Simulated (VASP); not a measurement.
# YS (Fm-3m) in VASP: a series of runs, part 2 of 3

VASP 6.6.1.

### 3 Single point, r2SCAN

This run uses another cell than the first one, of 16.52 Å³/atom, 1.231 times its volume.

POSCAR reads:

```
YS
1.0
    0.0000000000      2.5469790407      2.5469790407
    2.5469790407      0.0000000000      2.5469790407
    2.5469790407      2.5469790407      0.0000000000
Y S
1 1
Direct
    0.5000000000      0.5000000000      0.5000000000
    0.0000000000      0.0000000000      0.0000000000
```

INCAR.step1 reads:

```
SYSTEM = YS
ALGO = Normal ; EDIFF = 1E-4
ENCUT = 520 ; GGA = PE
ISMEAR = -1 ; LASPH = .True.
LCHARG = .False. ; LREAL = .False.
LWAVE = .True. ; NBANDS = 16
NELM = 80 ; PREC = Accurate
SIGMA = 0.03
```

INCAR.step2 reads:

```
SYSTEM = YS
ALGO = Normal ; EDIFF = 1E-6
ENCUT = 520 ; ISIF = 2
ISMEAR = -1 ; ISTART = 1
LASPH = .True. ; LCHARG = .False.
LMIXTAU = .True. ; LREAL = .False.
LWAVE = .False. ; METAGGA = R2SCAN
NBANDS = 16 ; NELM = 80
PREC = Accurate ; SIGMA = 0.03
```

KPOINTS reads:

```
k-points
0
Gamma
  9 9 9
  0 0 0
```

Potentials or basis: VASP PAW PBE potentials, release 64 (Y_sv, S).

Launch:

```console
$ cat potpaw_PBE.64/Y_sv/POTCAR potpaw_PBE.64/S/POTCAR > POTCAR
$ cp INCAR.step1 INCAR
$ mpirun -np 1 vasp_std > vasp.out
$ cp INCAR.step2 INCAR
$ mpirun -np 1 vasp_std > vasp.out
```

Wall time 62 s (1 thread of Intel Xeon Platinum 8488C (Sapphire Rapids), shared host); peak memory 0.18 GiB.

Results (log left out):

```yaml
Free_energy: -31.9042 eV
Pressure: 40.7 GPa
```

Levels at points of the mesh, in eV from the Fermi level:
```csv
k point,band 7,band 8,band 9,band 10,band 11,band 12
"(0.00, 0.00, 0.00)",-3.64,-3.64,-0.34,-0.34,-0.34,0.78
```

Caveat: the PAW data sets were made with another functional, which shifts forces and pressure a little.

### 4 Relaxation of the atoms, r2SCAN

POSCAR reads:

```
YS
1.0
    0.0000000000      2.3766569214      2.3766569214
    2.3766569214      0.0000000000      2.3766569214
    2.3766569214      2.3766569214      0.0000000000
Y S
1 1
Direct
    0.5000000000      0.5000000000      0.5000000000
    0.0000000000      0.0000000000      0.0000000000
```

INCAR.step1 reads:

```
SYSTEM = YS
PREC = Accurate
ENCUT = 520
ISMEAR = -1
SIGMA = 0.03
LREAL = .FALSE.
LASPH = .TRUE.
NELM = 100
GGA = PE
ALGO = Normal
EDIFF = 1E-4
LWAVE = .TRUE.
LCHARG = .FALSE.
```

INCAR.step2 reads:

```
SYSTEM = YS
PREC = Accurate
ENCUT = 520
EDIFF = 1E-6
ISMEAR = -1
SIGMA = 0.03
LREAL = .FALSE.
LASPH = .TRUE.
NELM = 100
ALGO = Normal
ISIF = 2
LWAVE = .FALSE.
LCHARG = .FALSE.
METAGGA = R2SCAN
LMIXTAU = .TRUE.
IBRION = 2
NSW = 50
EDIFFG = -0.01
ISTART = 1
```

KPOINTS reads:

```
regular mesh
0
G
  9 9 9
  0 0 0
```

Potentials or basis: VASP PAW PBE potentials, release 64 (Y_sv, S).

Launch:

```console
$ cat potpaw_PBE.64/Y_sv/POTCAR potpaw_PBE.64/S/POTCAR > POTCAR
$ cp INCAR.step1 INCAR
$ mpirun -np 1 vasp_std > vasp.out
$ cp INCAR.step2 INCAR
$ mpirun -np 1 vasp_std > vasp.out
```

OUTCAR:

```text
SYSTEM = YS
   PREC = Accurate
   ENCUT = 520
   EDIFF = 1E-6
   ISMEAR = -1
   LREAL = .FALSE.
   LASPH = .TRUE.
   NELM = 100
   ISIF = 2
   METAGGA = R2SCAN
   IBRION = 2
   NSW = 50
   EDIFFG = -0.01
   ISTART = 1

 ion  position               nearest neighbor table
   1  0.500  0.500  0.500-   2 2.38   2 2.38   2 2.38   2 2.38   2 2.38   2 2.38
   2  0.000  0.000  0.000-   1 2.38   1 2.38   1 2.38   1 2.38   1 2.38   1 2.38

  LATTYP: Found a face centered cubic cell.
 ALAT       =     4.7533138428

  Lattice vectors:

 A1 = (   0.0000000000,   2.3766569214,   2.3766569214)
 A2 = (   2.3766569214,   0.0000000000,   2.3766569214)
 A3 = (   2.3766569214,   2.3766569214,   0.0000000000)

Analysis of symmetry for initial positions (statically):
=====================================================================
 Subroutine PRICEL returns:
 Original cell was already a primitive cell.

 Routine SETGRP: Setting up the symmetry group for a
 face centered cubic supercell.

 Subroutine GETGRP returns: Found 48 space group operations
 (whereof 48 operations were pure point group operations)
 out of a pool of 48 trial point group operations.

The static configuration has the point symmetry O_h .

Analysis of symmetry for dynamics (positions and initial velocities):
=====================================================================
 Subroutine PRICEL returns:
 Original cell was already a primitive cell.

 Routine SETGRP: Setting up the symmetry group for a
 face centered cubic supercell.

 Subroutine GETGRP returns: Found 48 space group operations
 (whereof 48 operations were pure point group operations)
 out of a pool of 48 trial point group operations.

The dynamic configuration has the point symmetry O_h .

 Subroutine INISYM returns: Found 48 space group operations
 (whereof 48 operations are pure point group operations),
 and found     1 'primitive' translations

[... 116 lines left out ...]
  Fermi-wavevector in a.u.,A,eV,Ry     =   1.405771  2.656522 26.887734  1.976193
  Thomas-Fermi vector in A             =   2.528199
   LORBIT       =      0    0 simple, 1 ext, 2 COOP (PROOUT), +10 PAW based schemes
   METAGGA = R2SCAN    functional components
   LHFCALC =     F    Hartree Fock is set to
   AEXX    =    0.0000 exact exchange contribution
   IVDW    =     0    specifies the selected vdW correction
   LEPSILON=     F    determine dielectric tensor
   LRPA    =     F    only Hartree local field effects (RPA)
 conjugate gradient relaxation of ions
 non-spin polarized calculation
  energy-cutoff  :      520.00
  volume of cell :       26.85
 maximum number of plane-waves:       745
 NGX is ok and might be reduce to    28
   NGX = 13   NGY = 13   NGZ = 13

 number of electron      17.0000002 magnetization

 Free energy of the ion-electron system (eV)
  ---------------------------------------------------
  ext. energy  EPLUGINS =         0.00000000
  ---------------------------------------------------
  free energy    TOTEN  =       -29.09126563 eV

  energy without entropy =      -29.08845798  energy(sigma->0) =      -29.08986181

 E-fermi :  10.5733     XC(G=0): -13.4311

 val. band max:       10.4392487362   @ k =   0.1111   0.0000   0.0000
 cond. band min:      10.5981353997   @ k =  -0.1111   0.1111   0.0000
 fundamental gap:      0.1588866635
 Fermi energy:        10.5732539604

 k-point     1 :       0.0000    0.0000    0.0000
  band No.  band energies     occupation
      1     -32.8831      2.00000
      2     -12.0177      2.00000
      3     -12.0177      2.00000
      4     -12.0177      2.00000
      5      -6.3999      2.00000
      6       7.5089      2.00000
      7       7.5089      2.00000
      8       7.5090      2.00000
      9      10.0115      2.00000
     10      10.0115      2.00000
     11      10.0115      2.00000
     12      11.4158      0.00000
[... 331 lines left out ...]
 k-point    24 :       0.4444    0.4444    0.0000
  band No.  band energies     occupation
      1     -32.5700      2.00000
      2     -13.5456      2.00000
      3     -12.6027      2.00000
      4     -12.6027      2.00000
      5      -5.7786      2.00000
      6       5.4838      2.00000
      7       6.6959      2.00000
      8       7.0307      2.00000
      9       7.0307      2.00000
     10      13.4461      0.00000
     11      17.4505      0.00000
     12      17.4505      0.00000

 [... further k-points ...]
[... 5 lines left out ...]
  --------------------------------------------------------------------------------------
  -------------------------------------------------------------------------------------
  Total       19.3246939     19.3246939     19.3246939      0.0000000      0.0000000     -0.0000000
  in kB     1153.1710394   1153.1710394   1153.1710394      0.0000000      0.0000000     -0.0000000
  external PRESSURE =    1153.1710394 kB  Pullay stress =       0.0000000 kB

 VOLUME and BASIS-vectors are now :
 -----------------------------------------------------------------------------
  energy-cutoff  :      520.00
  volume of cell :       26.85
      direct lattice vectors                 reciprocal lattice vectors
     0.000000000  2.376656921  2.376656921    -0.210379544  0.210379544  0.210379544
     2.376656921  0.000000000  2.376656921     0.210379544 -0.210379544  0.210379544
     2.376656921  2.376656921  0.000000000     0.210379544  0.210379544 -0.210379544

 POSITION                                       TOTAL-FORCE (eV/Angst)
 -----------------------------------------------------------------------------------
      2.37666      2.37666      2.37666         0.000000     -0.000000      0.000000
      0.00000      0.00000      0.00000        -0.000000      0.000000     -0.000000
 -----------------------------------------------------------------------------------
    total drift:                                0.000000      0.000000      0.000000

  FREE ENERGIE OF THE ION-ELECTRON SYSTEM (eV)
  ---------------------------------------------------
  free  energy   TOTEN  =       -29.0912656314 eV

  energy  without entropy=      -29.0884579808  energy(sigma->0) =      -29.08986181

 reached required accuracy - stopping structural energy minimisation
```

OUTCAR.step1:

```text
SYSTEM = YS
   PREC = Accurate
   ENCUT = 520
   ISMEAR = -1
   LREAL = .FALSE.
   LASPH = .TRUE.
[... 581 lines left out ...]
      2.37666      2.37666      2.37666         0.000000      0.000000     -0.000000
      0.00000      0.00000      0.00000        -0.000000     -0.000000      0.000000
 -----------------------------------------------------------------------------------
    total drift:                                0.000000      0.000000      0.000000

  FREE ENERGIE OF THE ION-ELECTRON SYSTEM (eV)
  ---------------------------------------------------
  free  energy   TOTEN  =       -11.0137967740 eV

  energy  without entropy=      -11.0111760931  energy(sigma->0) =      -11.01248643
```

Wall time 52 s (1 thread of Intel Xeon Platinum 8488C (Sapphire Rapids), shared host); peak memory 0.18 GiB.

What came out:

| Item | Value |
| --- | --- |
| Free energy | -29.0913 eV |
| Pressure after relaxing | 115.3 GPa |

Final structure:
```xyz
2
Lattice="0.0000 2.3767 2.3767 2.3767 0.0000 2.3767 2.3767 2.3767 0.0000" Properties=species:S:1:pos:R:3 pbc="T T T"
Y     2.3767    2.3767    2.3767
S     0.0000    0.0000    0.0000
```

Levels at points of the mesh, in eV from the Fermi level:
| k point | band 5 | band 6 | band 7 | band 8 | band 9 | band 10 | band 11 | band 12 |
| --- | --- | --- | --- | --- | --- | --- | --- | --- |
| (0.00, 0.00, 0.00) | -16.97 | -3.06 | -3.06 | -3.06 | -0.56 | -0.56 | -0.56 | 0.84 |

Caveat: the relaxation stopped at its first step, so nothing moved; the PAW data sets were made with another functional, which shifts forces and pressure a little.

(Continued in part 3 of 3.)
